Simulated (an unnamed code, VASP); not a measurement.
## Cross-check of Sc2Si2O7 (C2/m) between VASP and the unnamed code

Wanted: the spread between two codes on one cell, functional and k mesh. The cell is taken from a series of runs on this material, whose earlier steps may have relaxed, scaled, displaced or heated it; both programs get it as it stands.

Program: the unnamed code. Level of theory: plane waves, with VASP 6.6.1 beside it; PBE0 form with 15 % exact exchange. Results are calculated unless marked as measured.

## (1) The structure

The structure is monoclinic, space group C2/m (No. 12). The conventional cell has a = 6.479 Å, b = 8.489 Å, c = 4.695 Å, α = 90.00°, β = 102.67°, γ = 90.00°. Nearest to Sc lie 6 O at 2.08 to 2.18 Å. Nearest to Si lie 4 O at 1.61 to 1.63 Å. O has 1 Si at 1.63 Å and 2 Sc at 2.08 to 2.18 Å nearest. Nearest to O lie 2 Si at 1.61 Å. Nearest to O lie 1 Si at 1.63 Å and 2 Sc at 2.10 Å. Farther neighbours and most contacts between anions are not listed.

## (2) the unnamed code: single point, PBE0 form with 15 % exact exchange

The unnamed code runs on its default PAW (the set named soft_2) files.

A single point takes one fixed geometry, so differences don't come from the geometry; what else differs is listed under the comparison.

File input.yaml:

```yaml
crystal:
  lattice:
    - [3.23970323, -4.24461095, -0.00073811]
    - [3.23970323, 4.24461095, -0.00073811]
    - [-1.02847497, 0.0, 4.58114321]
  atoms:
    - { symbol: Sc, position: [0.309948076115, 0.690051923885, 5.421010862428e-20] }
    - { symbol: Sc, position: [0.690051923885, 0.309948076115, 5.421010862428e-20] }
    - { symbol: Si, position: [0.2247214140876, 0.2247214140876, 0.4075526520507] }
    - { symbol: Si, position: [0.7752785859124, 0.7752785859124, 0.5924473479493] }
    - { symbol: O, position: [0.9220668297968, 0.6070128394824, 0.7872794223116] }
    - { symbol: O, position: [0.3929871605176, 0.07793317020324, 0.2127205776884] }
    - { symbol: O, position: [0.07793317020324, 0.3929871605176, 0.2127205776884] }
    - { symbol: O, position: [0.6070128394824, 0.9220668297968, 0.7872794223116] }
    - { symbol: O, position: [0.0, 0.0, 0.5] }
    - { symbol: O, position: [0.6056055273748, 0.6056055273748, 0.2802587370203] }
    - { symbol: O, position: [0.3943944726252, 0.3943944726252, 0.7197412629797] }
basis:
  ecutwfc: 420.0
  ecutrho_ratio: 4
  xc_grid: 2
  fft_grid_basis: typed
  precision: f64
kpoints:
  mp_grid: { grid: [2, 2, 2] }
  band_path: { path: [VBM, CBM], npoints: 1 }
hamiltonian:
  xc: { preset: pbe0, exx: 0.15 }
  pseudopotentials: { kind: paw }
scf:
  max_iter: 60
  occupations: { method: fixed }
output:
  forces: true
checkpoint:
  write: "../host.hyb2.run"
  compress: false
  write_wavefunctions: true
  write_every: 100000
```

On the command line:

```bash
dft run input.yaml --threads 10 --pin off --max-ram 56524MiB --backend cuda --events-out ev --progress --plain --runs-dir out
```

Numbers of over 12 decimals in the logs are rounded to 6 here.

The log of the run:

```text
Engine: dft, x86_64-unknown-linux-gnu
Pseudopotentials: kind: paw
Pseudopotential: Sc, paw, valence charge 11, recommended cutoff 420 eV (normal), Sc.paw
Pseudopotential: Si, paw, valence charge 4, recommended cutoff 420 eV (normal), Si.paw
Pseudopotential: O, paw, valence charge 6, recommended cutoff 420 eV (normal), O.paw
Functional definition: unnamed
  parameter a_1 = 0.15
  exchange = (1 - a_1)*pbe_x + a_1*exact_x
  correlation = pbe_c
davidson cushion auto → on  (no smearing: the cushion is to keep the highest requested band from converging to the state above it; pin scf.eigensolver.cushion to override)
device memory: the entry about to start is reckoned to put 3.5 GiB on a device that reports 78.6 GiB free
GPU FFT provider: cuFFT
GPU libraries: cuBLAS 13.8.2, cuFFT 12.4.0, cuSOLVER 12.3.4
Crystal: 11 atoms, lattice volume = 125.987 Å³
Basis set: ecut = 420 eV, 2441 PW (Γ), exchange–correlation on 72×72×64 points (8 copies of the dense FFT grid, shifted against one another)
Bands: 47, of which v1, the nominal top of the filled ones, is band 36 counted from 1 (35 counted from 0)
Symmetry: 4 space group operations
Space group: C2/m (ITA 12), of the structure as read, at distance tolerance 5.0e-5 Å
k-points: 6 of 8
Non-local potential: Sc, projectors of the file, l = 0: 3, l = 1: 2, l = 2: 3, l = 3: 1
Non-local potential: Si, projectors of the file, l = 0: 2, l = 1: 2, l = 2: 2
Non-local potential: O, projectors of the file, l = 0: 2, l = 1: 2, l = 2: 1
PAW form: soft (Blöchl's): semilocal exchange-correlation on the pseudo side does not see the compensation charge
PAW frozen core: Sc, regenerated for the run's functional, and the local potential with it (the file was generated under x = pbe(κ = 0.804, μ = 0.219515), c = pbe(β = 0.066725))
PAW frozen core: Si, regenerated for the run's functional, and the local potential with it (the file was generated under x = pbe(κ = 0.804, μ = 0.219515), c = pbe(β = 0.066725))
PAW frozen core: O, regenerated for the run's functional, and the local potential with it (the file was generated under x = pbe(κ = 0.804, μ = 0.219515), c = pbe(β = 0.066725))
PAW one-centre angular grid: Sc, 590 points (default); XC on 64 Gauss nodes
PAW one-centre angular grid: Si, 110 points (default); XC on 64 Gauss nodes
PAW one-centre angular grid: O, 110 points (default); XC on 64 Gauss nodes
Initial density: superposition of atomic densities (neutral atoms: chi_scale 0, normalization atom), corrected by the library's trained network
Initial wavefunctions: pseudopotential atomic-orbital guess
GPU buffer pool allocated for 41472 grid points (all kernels)
GPU transforms: local potential and band sums: pruned to the plane-wave sphere, on 36×36×32
Functional: x = pbe(κ = 0.804, μ = 0.219515), c = pbe(β = 0.066725), warm-up for x = 0.85 pbe(κ = 0.804, μ = 0.219515) + 0.15 exact, c = pbe(β = 0.066725)
SCF iter   1: F=—  HF=-9532.606438 eV  |F-HF|=—  |Δ(HF+E_count)|=         —  Δρ=1.54e-3  dr2=8.79e-4  ethr=1.77e-3  ⟨swp⟩=2.0  Hψ=1902  notcnv=0
preconditioner: auto → none  [insulator: Δε(μ)=4.408 eV  Ē_g=15.992 eV  n_scr=32 (ndim 8)  ℏωp=27.3 eV  f_vac=0.049]
SCF iter   2: F=-9532.608848 eV  HF=-9532.608404 eV  |F-HF|=4.45e-4  |Δ(HF+E_count)|=   1.97e-3  Δρ=8.66e-4  dr2=3.24e-4  ethr=1.22e-6  ⟨swp⟩=5.3  Hψ=1021  notcnv=0  defer=1
SCF 1 stopped early in 2 iterations: F = -9532.608848 eV  dr2 = 3.24e-4
  greatest PAW one-centre occupation: 0.998 electrons in one spin orbital (limit 2), on the Sc atom at site 1 (counted from 0), in its partial waves of l = 0
device memory: the entry about to start is reckoned to put 3.9 GiB (of the 4.0 GiB reckoned in all, the device holds 0.1 GiB already) on a device that reports 78.5 GiB free
GPU FFT provider: cuFFT
GPU libraries: cuBLAS 13.8.2, cuFFT 12.4.0, cuSOLVER 12.3.4
Initial density: handed on by an earlier stage of this run
Initial wavefunctions: those handed on with the density
GPU buffer pool allocated for 41472 grid points (all kernels)
GPU transforms: local potential and band sums: pruned to the plane-wave sphere, on 36×36×32
Functional: x = 0.85 pbe(κ = 0.804, μ = 0.219515) + 0.15 exact, c = pbe(β = 0.066725)
Exchange kernel: α = 0.1500, full range, Wigner–Seitz truncation, v(0) = 3457.3050 eV·Å³, q-mesh 2×2×2, nearest image of the exchange supercell L = 9.39 Å, pair-density grid 24×24×24, without the augmentation charges, whose exchange is taken in its separable form by FFT convolution over the k-point mesh (sized by the pseudopotential files, 36×36×32 at the most), smooth part of the exact exchange by density-matrix convolution in up to 1.15 GiB of GPU memory as planned if the GPU has room (build and FFT work areas not counted)
Frozen-core exchange: fock
SCF iter   1: F=—  HF=-9534.192251 eV  |F-HF|=—  |Δ(HF+E_count)|=         —  Δρ=8.53e-3  dr2=1.44e-1  ethr=4.50e-6  ⟨swp⟩=8.0  Hψ=1425  notcnv=0
preconditioner: auto → none  [insulator: Δε(μ)=6.374 eV  Ē_g=18.341 eV  n_scr=32 (ndim 8)  ℏωp=27.3 eV  f_vac=0.049]
SCF iter   2: F=—  HF=-9534.153845 eV  |F-HF|=—  |Δ(HF+E_count)|=   3.84e-2  Δρ=5.92e-3  dr2=2.75e-2  ethr=4.50e-6  ⟨swp⟩=5.0  Hψ=1186  notcnv=0
SCF iter   3: F=—  HF=-9534.157317 eV  |F-HF|=—  |Δ(HF+E_count)|=   3.47e-3  Δρ=1.96e-3  dr2=3.34e-3  ethr=4.50e-6  ⟨swp⟩=4.2  Hψ=946  notcnv=0
[...]
Frozen-core exchange: fock
SCF iter   1: F=—  HF=-9534.157244 eV  |F-HF|=—  |Δ(HF+E_count)|=         —  Δρ=4.22e-5  dr2=2.07e-6  ethr=9.30e-8  ⟨swp⟩=3.3  Hψ=696  notcnv=0
preconditioner: auto → none  [insulator: Δε(μ)=6.043 eV  Ē_g=18.121 eV  n_scr=32 (ndim 8)  ℏωp=27.3 eV  f_vac=0.053]
SCF iter   2: F=—  HF=-9534.157244 eV  |F-HF|=—  |Δ(HF+E_count)|=   4.71e-7  Δρ=1.08e-5  dr2=7.64e-8  ethr=2.72e-9  ⟨swp⟩=3.8  Hψ=819  notcnv=0
SCF iter   3: F=—  HF=-9534.157244 eV  |F-HF|=—  |Δ(HF+E_count)|=   1.28e-7  Δρ=6.43e-6  dr2=2.88e-8  ethr=8.46e-11  ⟨swp⟩=4.3  Hψ=887  notcnv=0  defer=1
SCF iter   4: F=-9534.157244 eV  HF=-9534.157244 eV  |F-HF|=1.16e-10  |Δ(HF+E_count)|=   1.23e-9  Δρ=2.17e-6  dr2=1.86e-9  ethr=3.82e-11  ⟨swp⟩=3.0  Hψ=707  notcnv=0
SCF 3 converged in 4 iterations: F = -9534.157244 eV  dr2 = 1.86e-9
  Residual-converged pass: ⟨swp⟩=3.0  Hψ=715  notcnv=0  max |occ|·‖R‖ = 9.8e-7 eV (tolerance 1.0e-6 eV)  dr2=1.86e-9  dr2_onsite=6.25e-10  max |Δocc| = 0.0e0
hybrid outer 2: dexx = +1.488e-7 eV, tail = 6.36e-9 eV, Δε = 8.87e-4 eV (about 2.24e-5 eV left of the loop's levels), ΔF = 1.37e-3 eV/Å (tail 1.10e-4)
device memory: the entry about to start is reckoned to put 1.1 GiB on a device that reports 78.5 GiB free
NSCF: frozen V_eff on 68 k-points, pencils in batches of 32, up to order 208
device memory: the entry about to start is reckoned to put 1.1 GiB on a device that reports 78.5 GiB free
NSCF: frozen V_eff on 68 k-points, pencils in batches of 32, up to order 208
device memory: the entry about to start is reckoned to put 1.1 GiB on a device that reports 78.5 GiB free
NSCF: frozen V_eff on 68 k-points, pencils in batches of 32, up to order 208
device memory: the entry about to start is reckoned to put 1.0 GiB on a device that reports 78.5 GiB free
NSCF: frozen V_eff on 50 k-points, pencils in batches of 32, up to order 208
device memory: the entry about to start is reckoned to put 0.7 GiB on a device that reports 78.5 GiB free
NSCF: frozen V_eff on 11 k-points
device memory: the entry about to start is reckoned to put 0.9 GiB on a device that reports 78.5 GiB free
NSCF: frozen V_eff on 26 k-points, pencils in batches of 32, up to order 208
device memory: the entry about to start is reckoned to put 0.7 GiB on a device that reports 78.5 GiB free
NSCF: frozen V_eff on 13 k-points
device memory: the entry about to start is reckoned to put 0.7 GiB on a device that reports 78.5 GiB free
NSCF: frozen V_eff on 9 k-points
device memory: the entry about to start is reckoned to put 0.7 GiB on a device that reports 78.5 GiB free
NSCF: frozen V_eff on 7 k-points
device memory: the entry about to start is reckoned to put 0.7 GiB on a device that reports 78.5 GiB free
NSCF: frozen V_eff on 16 k-points
device memory: the entry about to start is reckoned to put 0.7 GiB on a device that reports 78.5 GiB free
NSCF: frozen V_eff on 9 k-points
device memory: the entry about to start is reckoned to put 0.7 GiB on a device that reports 78.5 GiB free
NSCF: frozen V_eff on 3 k-points
device memory: the entry about to start is reckoned to put 0.7 GiB on a device that reports 78.5 GiB free
NSCF: frozen V_eff on 7 k-points
device memory: the entry about to start is reckoned to put 0.7 GiB on a device that reports 78.5 GiB free
NSCF: frozen V_eff on 2 k-points
hybrid SCF converged: 2 outer / 12 inner (+2 warm-up), last move |dexx| = 1.49e-7 eV, tail = 6.36e-9 eV
Stability not checked: this state was not tested for a lower state beside it, because the functional holds exact exchange (a hybrid, or Hartree-Fock), whose exchange loop this test does not read (fock_operator; see scf.lower_state_search)
Free energy (F): -9534.157244 eV
Frozen-core exchange: fock
Harris-Foulkes:  -9534.157244 eV  (|F-HF|=1.16e-10)
Internal energy: -9534.157244 eV  (E = F + TS)
E sigma→0 (E₀):  -9534.157244 eV
Fermi energy:    5.310185 eV
--- Per-component energies (eV) ---
  E_band       = -512.072464
  E_kinetic    = 1867.147093
  E_local      = -4504.347225  (includes V_loc(G=0)·N_el)
  E_nonlocal   = 532.269982
  E_hartree    = 1604.341681
  E_xc         = -730.624184
  E_vxc        = -885.111746  (∫ρ·V_xc dr)
  E_exx        = -149.317454  (= α·E_x^exact, valence–valence)
  E_paw        = -4011.629093  (= ΣΔE_a)
  E_vpaw       = -432.098280  (= ΣTr[D̂ρ^β])
  E_aug_tail   = 0.017736  (compensation charges beyond the density's cutoff)
  E_ewald      = -4141.651021
  E_core_change = -0.364759  (= ΣΔE_core)
  E_smearing   = -0.000000  (= −TS)
  E_closure    = -0.000001  (closes the sum)
  Σ components = -9534.157244   (vs F -9534.157244, Δ=0.00e0)
--- Forces (eV/Å), atoms counted from 1 ---
  atom   1  Sc     0.00000000     0.02062196     0.00000000
  atom   2  Sc    -0.00000000    -0.02062196     0.00000000
  atom   3  Si    -0.00388732    -0.00000000    -0.00067907
  atom   4  Si     0.00388732     0.00000000     0.00067907
  atom   5  O     -0.04548293    -0.14446083     0.09144764
  atom   6  O      0.04548293    -0.14446083    -0.09144764
  atom   7  O      0.04548293     0.14446083    -0.09144764
  atom   8  O     -0.04548293     0.14446083     0.09144764
  atom   9  O     -0.00000000     0.00000000     0.00000000
  atom  10  O     -0.07933575    -0.00000000    -0.13380683
  atom  11  O      0.07933575     0.00000000     0.13380683
  max |Σ_I F_I| component: 0.00e0 eV/Å
--- Band table (eV; the first three rows and the last of 6) ---
  k-point 0: bands = [... 32 lower, 4.3680, 4.7275, 4.8063, 5.3102, 11.8310, 12.0060, 12.2779, 12.3734, ... 2 higher]
  k-point 1: bands = [... 32 lower, 4.5255, 4.5983, 5.1906, 5.2330, 12.0840, 12.1146, 12.2855, 12.3760, ... 2 higher]
  k-point 2: bands = [... 32 lower, 4.4277, 4.6403, 4.9651, 4.9900, 11.8183, 11.8965, 12.3389, 12.4315, ... 2 higher]
  k-point 5: bands = [... 32 lower, 4.6133, 4.8284, 4.9208, 5.1227, 11.6975, 11.8930, 12.3902, 12.5234, ... 2 higher]
  guard bands above this table: 5 of the run's 47 bands. The solve was not asked for them (output.publish_guard_bands: true or output.eigenvalues: true publishes all)
```

It took 49 s on 1 × NVIDIA H100 80GB HBM3 with 10 threads of AMD EPYC 7R13 (Zen 3), shared host; peak memory 1.2 GiB.

(Continued in part 2 of 2.)

[Lines on the potential files, build, host, timing and source positions are cut from VASP's logs without a mark.]

[Logs are printed without paths, hosts, clocks, repeated set-up lines and the standing remarks that a program may print on its own settings, such as how far it seeks lower states.]

[Hosts, paths, dates, database ids (printed as entryN), source tags and the programs' standing remarks are cut or masked in the printed files.]

[VASP runs that did not converge can be left out without a line of their own.]
